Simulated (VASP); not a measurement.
# Pt3Rh (Pm-3m) in VASP: notebook

The runs below take Pt3Rh through single point, with BLYP, LDA, PBEsol.

Everything below comes from runs of VASP 6.6.1. Logs are shortened: lines on timing, memory, paths and dates and some standing lists are left out, and cuts for length are marked.

## (1) The cell of the first run

The structure is cubic, space group Pm-3m (No. 221). The conventional cell has a = 3.910 Å, b = 3.910 Å, c = 3.910 Å, α = 90.00°, β = 90.00°, γ = 90.00°. Within 3.6 Å of Rh (site symmetry m-3m) lie 12 Pt at 2.76 Å. Pt (site symmetry 4/mmm) has 4 Rh at 2.76 Å and 8 Pt at 2.76 Å within 3.6 Å.

## (2) Single point, BLYP

INCAR

```
SYSTEM = Pt3Rh
AGGAC = 1.0
AGGAX = 1.0
ALDAC = 0.0
ALDAX = 1.0
ALGO = Normal
EDIFF = 1E-6
ENCUT = 500
GGA = B5
GGA_COMPAT = .FALSE.
ISIF = 2
ISMEAR = -1
LASPH = .TRUE.
LCHARG = .FALSE.
LREAL = .FALSE.
LWAVE = .FALSE.
NBANDS = 30
NELM = 120
PREC = Accurate
SIGMA = 0.15
```

KPOINTS

```
k-points
0
G
  6 6 6
  0 0 0
```

POSCAR

```
Pt3Rh
1.0
    3.9098690000      0.0000000000      0.0000000000
    0.0000000000      3.9098690000      0.0000000000
    0.0000000000      0.0000000000      3.9098690000
Rh Pt
1 3
Direct
    0.5000000000      0.5000000000      0.5000000000
    0.5000000000      0.0000000000      0.0000000000
    0.0000000000      0.5000000000      0.0000000000
    0.0000000000      0.0000000000      0.5000000000
```

Potentials or basis: VASP PAW PBE potentials, release 64 (Rh_pv, Pt).

The run is started by

```console
cat potpaw_PBE.64/Rh_pv/POTCAR potpaw_PBE.64/Pt/POTCAR > POTCAR
mpirun -np 1 vasp_std > vasp.out
```

OUTCAR:

```text
SYSTEM = Pt3Rh
   EDIFF = 1E-6
   ENCUT = 500
   GGA = B5
   ISIF = 2
   ISMEAR = -1
   LASPH = .TRUE.
   LREAL = .FALSE.
   NELM = 120
   PREC = Accurate

 ion  position               nearest neighbor table
   1  0.500  0.500  0.500-   2 2.76   3 2.76   4 2.76   2 2.76   3 2.76   2 2.76   4 2.76   2 2.76
                             3 2.76   4 2.76   3 2.76   4 2.76
   2  0.500  0.000  0.000-   1 2.76   3 2.76   4 2.76   1 2.76   4 2.76   1 2.76   3 2.76   1 2.76
                             3 2.76   4 2.76   4 2.76   3 2.76
   3  0.000  0.500  0.000-   1 2.76   2 2.76   4 2.76   1 2.76   4 2.76   2 2.76   4 2.76   4 2.76
                             1 2.76   2 2.76   1 2.76   2 2.76
   4  0.000  0.000  0.500-   1 2.76   2 2.76   3 2.76   2 2.76   3 2.76   1 2.76   3 2.76   3 2.76
                             1 2.76   2 2.76   2 2.76   1 2.76

  LATTYP: Found a simple cubic cell.
 ALAT       =     3.9098690000

  Lattice vectors:

 A1 = (   3.9098690000,   0.0000000000,   0.0000000000)
 A2 = (   0.0000000000,   3.9098690000,   0.0000000000)
 A3 = (   0.0000000000,   0.0000000000,   3.9098690000)

Analysis of symmetry for initial positions (statically):
=====================================================================
 Subroutine PRICEL returns:
 Original cell was already a primitive cell.

 Routine SETGRP: Setting up the symmetry group for a
 simple cubic supercell.

 Subroutine GETGRP returns: Found 48 space group operations
 (whereof 48 operations were pure point group operations)
 out of a pool of 48 trial point group operations.

The static configuration has the point symmetry O_h .

Analysis of symmetry for dynamics (positions and initial velocities):
=====================================================================
 Subroutine PRICEL returns:
 Original cell was already a primitive cell.

 Routine SETGRP: Setting up the symmetry group for a
 simple cubic supercell.

 Subroutine GETGRP returns: Found 48 space group operations
 (whereof 48 operations were pure point group operations)
 out of a pool of 48 trial point group operations.

The dynamic configuration has the point symmetry O_h .

 Subroutine INISYM returns: Found 48 space group operations
 (whereof 48 operations are pure point group operations),
 and found     1 'primitive' translations

----------------------------------------------------------------------------------------
[... 90 lines left out ...]
   ENCUT  =  500.0 eV  36.75 Ry    6.06 a.u.   7.13  7.13  7.13*2*pi/ulx,y,z
   NELM   =    120;   NELMIN=  2; NELMDL= -5     # of ELM steps
   EDIFF  = 0.1E-05   stopping-criterion for ELM
   LREAL  =      F    real-space projection
   EDIFFG = 0.1E-04   stopping-criterion for IOM
   NSW    =      0    number of steps for IOM
   IBRION =     -1    ionic relax: 0-MD 1-quasi-New 2-CG
   NFREE  =      0    steps in history (QN), initial steepest desc. (CG)
   ISIF   =      2    stress and relaxation
   ISYM   =      2    0-nonsym 1-usesym 2-fastsym
   POTIM  = 0.5000    time-step for ionic-motion
   TEBEG  =    0.0;   TEEND  =   0.0 temperature during run
   PSTRESS=    0.0 pullay stress
   NELECT =      45.0000    total number of electrons
   NUPDOWN=      -1.0000    fix difference up-down
   EMIN   =  10.00;   EMAX   =-10.00  energy-range for DOS
   EFERMI =   0.00;   METHOD = LEGACY
   ISMEAR =    -1;   SIGMA  =   0.15  broadening in eV -4-tet -1-fermi 0-gaus
   EFERMI_NEDOS =   21; number of points for ismear=-14 and -15
   IALGO  =     38    algorithm
   IMIX   =      4    mixing-type and parameters
     AMIX     =   0.40;   BMIX     =  1.00
     AMIX_MAG =   1.60;   BMIX_MAG =  1.00
  volume/ion in A,a.u.               =      14.94       100.84
  Fermi-wavevector in a.u.,A,eV,Ry     =   1.489304  2.814377 30.178096  2.218027
  Thomas-Fermi vector in A             =   2.602230
   LORBIT       =      0    0 simple, 1 ext, 2 COOP (PROOUT), +10 PAW based schemes
   GGA     = B5    functional components
   LHFCALC =     F    Hartree Fock is set to
   AEXX    =    0.0000 exact exchange contribution
   IVDW    =     0    specifies the selected vdW correction
   LEPSILON=     F    determine dielectric tensor
   LRPA    =     F    only Hartree local field effects (RPA)
 non-spin polarized calculation
  energy-cutoff  :      500.00
  volume of cell :       59.77
 maximum number of plane-waves:      1568
 NGX is ok and might be reduce to    30
   NGX = 15   NGY = 15   NGZ = 15

 number of electron      45.0000005 magnetization

 Free energy of the ion-electron system (eV)
  ---------------------------------------------------
  ext. energy  EPLUGINS =         0.00000000
  ---------------------------------------------------
  free energy    TOTEN  =       -21.13848708 eV

  energy without entropy =      -20.68284548  energy(sigma->0) =      -20.91066628

 E-fermi :  11.8164     XC(G=0): -12.8520

 val. band max:       11.8089930943   @ k =   0.3333   0.1667   0.0000
 cond. band min:      11.8275034240   @ k =   0.1667   0.0000   0.0000
 fundamental gap:      0.0185103297
 Fermi energy:        11.8163598825

 k-point     1 :       0.0000    0.0000    0.0000
  band No.  band energies     occupation
      1     -34.4010      2.00000
      2     -34.4010      2.00000
      3     -34.4010      2.00000
      4       2.2314      2.00000
      5       4.8976      2.00000
      6       5.1166      2.00000
[... 649 lines left out ...]
     29      17.6110      0.00000
     30      17.6110      0.00000

------------------------ aborting loop because EDIFF is reached ----------------------------------------

  FORCE on cell =-STRESS in cart. coord.  units (eV):
  Direction    XX          YY          ZZ          XY          YZ          ZX
  --------------------------------------------------------------------------------------
  -------------------------------------------------------------------------------------
  Total        8.2403760      8.2403760      8.2403760     -0.0000000      0.0000000     -0.0000000
  in kB      220.8874249    220.8874249    220.8874249     -0.0000000      0.0000000     -0.0000000
  external PRESSURE =     220.8874249 kB  Pullay stress =       0.0000000 kB

 VOLUME and BASIS-vectors are now :
 -----------------------------------------------------------------------------
  energy-cutoff  :      500.00
  volume of cell :       59.77
      direct lattice vectors                 reciprocal lattice vectors
     3.909869000  0.000000000  0.000000000     0.255763045  0.000000000  0.000000000
     0.000000000  3.909869000  0.000000000     0.000000000  0.255763045  0.000000000
     0.000000000  0.000000000  3.909869000     0.000000000  0.000000000  0.255763045

 POSITION                                       TOTAL-FORCE (eV/Angst)
 -----------------------------------------------------------------------------------
      1.95493      1.95493      1.95493         0.000000      0.000000      0.000000
      1.95493      0.00000      0.00000         0.000000      0.000000      0.000000
      0.00000      1.95493      0.00000         0.000000      0.000000      0.000000
      0.00000      0.00000      1.95493         0.000000      0.000000      0.000000
 -----------------------------------------------------------------------------------
    total drift:                                0.000000      0.000000      0.000000

  FREE ENERGIE OF THE ION-ELECTRON SYSTEM (eV)
  ---------------------------------------------------
  free  energy   TOTEN  =       -21.1384870845 eV

  energy  without entropy=      -20.6828454791  energy(sigma->0) =      -20.91066628
```

OSZICAR:

```text
N       E                     dE             d eps       ncg     rms          rms(c)
DAV:   1     0.359836274215E+03    0.35984E+03   -0.24399E+04  1224   0.147E+03
DAV:   2    -0.126585490396E+02   -0.37249E+03   -0.35720E+03  1290   0.386E+02
DAV:   3    -0.227492017420E+02   -0.10091E+02   -0.98523E+01  1374   0.658E+01
DAV:   4    -0.228369100455E+02   -0.87708E-01   -0.87668E-01  1338   0.621E+00
DAV:   5    -0.228382113552E+02   -0.13013E-02   -0.13013E-02  1356   0.815E-01    0.230E+01
DAV:   6    -0.220001831694E+02    0.83803E+00   -0.64344E+00  1266   0.196E+01    0.152E+01
DAV:   7    -0.218426149177E+02    0.15757E+00   -0.11895E+01  1248   0.216E+01    0.103E+01
DAV:   8    -0.211491307975E+02    0.69348E+00   -0.20985E+00  1248   0.125E+01    0.326E+00
DAV:   9    -0.211408162123E+02    0.83146E-02   -0.54162E-02  1314   0.163E+00    0.110E+00
DAV:  10    -0.211385535040E+02    0.22627E-02   -0.82831E-03  1284   0.778E-01    0.153E-01
DAV:  11    -0.211384776930E+02    0.75811E-04   -0.27679E-04  1356   0.160E-01    0.806E-02
DAV:  12    -0.211384893181E+02   -0.11625E-04   -0.26730E-05  1284   0.466E-02    0.183E-02
DAV:  13    -0.211384872598E+02    0.20584E-05   -0.37151E-06  1050   0.194E-02    0.701E-03
DAV:  14    -0.211384870845E+02    0.17523E-06   -0.27611E-07   684   0.354E-03
   1 F= -.21138487E+02 E0= -.20910666E+02  d E =-.455642E+00
```

stdout:

```text
POSCAR found type information on POSCAR RhPt
 POSCAR found :  2 types and       4 ions
 scaLAPACK will be used
 -----------------------------------------------------------------------------
|                                                                             |
|                                                                             |
|     You enforced a specific xc type in the INCAR file but a different       |
|     I HOPE YOU KNOW WHAT YOU ARE DOING!                                     |
|                                                                             |
 -----------------------------------------------------------------------------

 LDA part: xc-table for (Slater(with rela. corr.)+VWN5), standard interpolation
 POSCAR, INCAR and KPOINTS ok, starting setup
 FFT: planning ... GRIDC
 FFT: planning ... GRID_SOFT
 FFT: planning ... GRID
 WAVECAR not read
 entering main loop
```

Wall time 55 s (1 thread of Intel Xeon (Emerald Rapids), shared host); peak memory 0.18 GiB.

Results:

| Quantity | Value |
| --- | --- |
| Free energy | -21.1385 eV |
| Pressure | 22.1 GPa |
| Band gap on the k mesh | zero (an odd number of electrons rules out a gap without spin polarisation) |

Caveat: the cell stands under pressure; the PAW data sets were made with another functional, which shifts forces and pressure a little; spin-orbit coupling is left out, which moves the levels of the heavy elements.

(Continued in part 2 of 2.)

The gap in the log of VASP goes by the Fermi energy; the results here count the filled bands.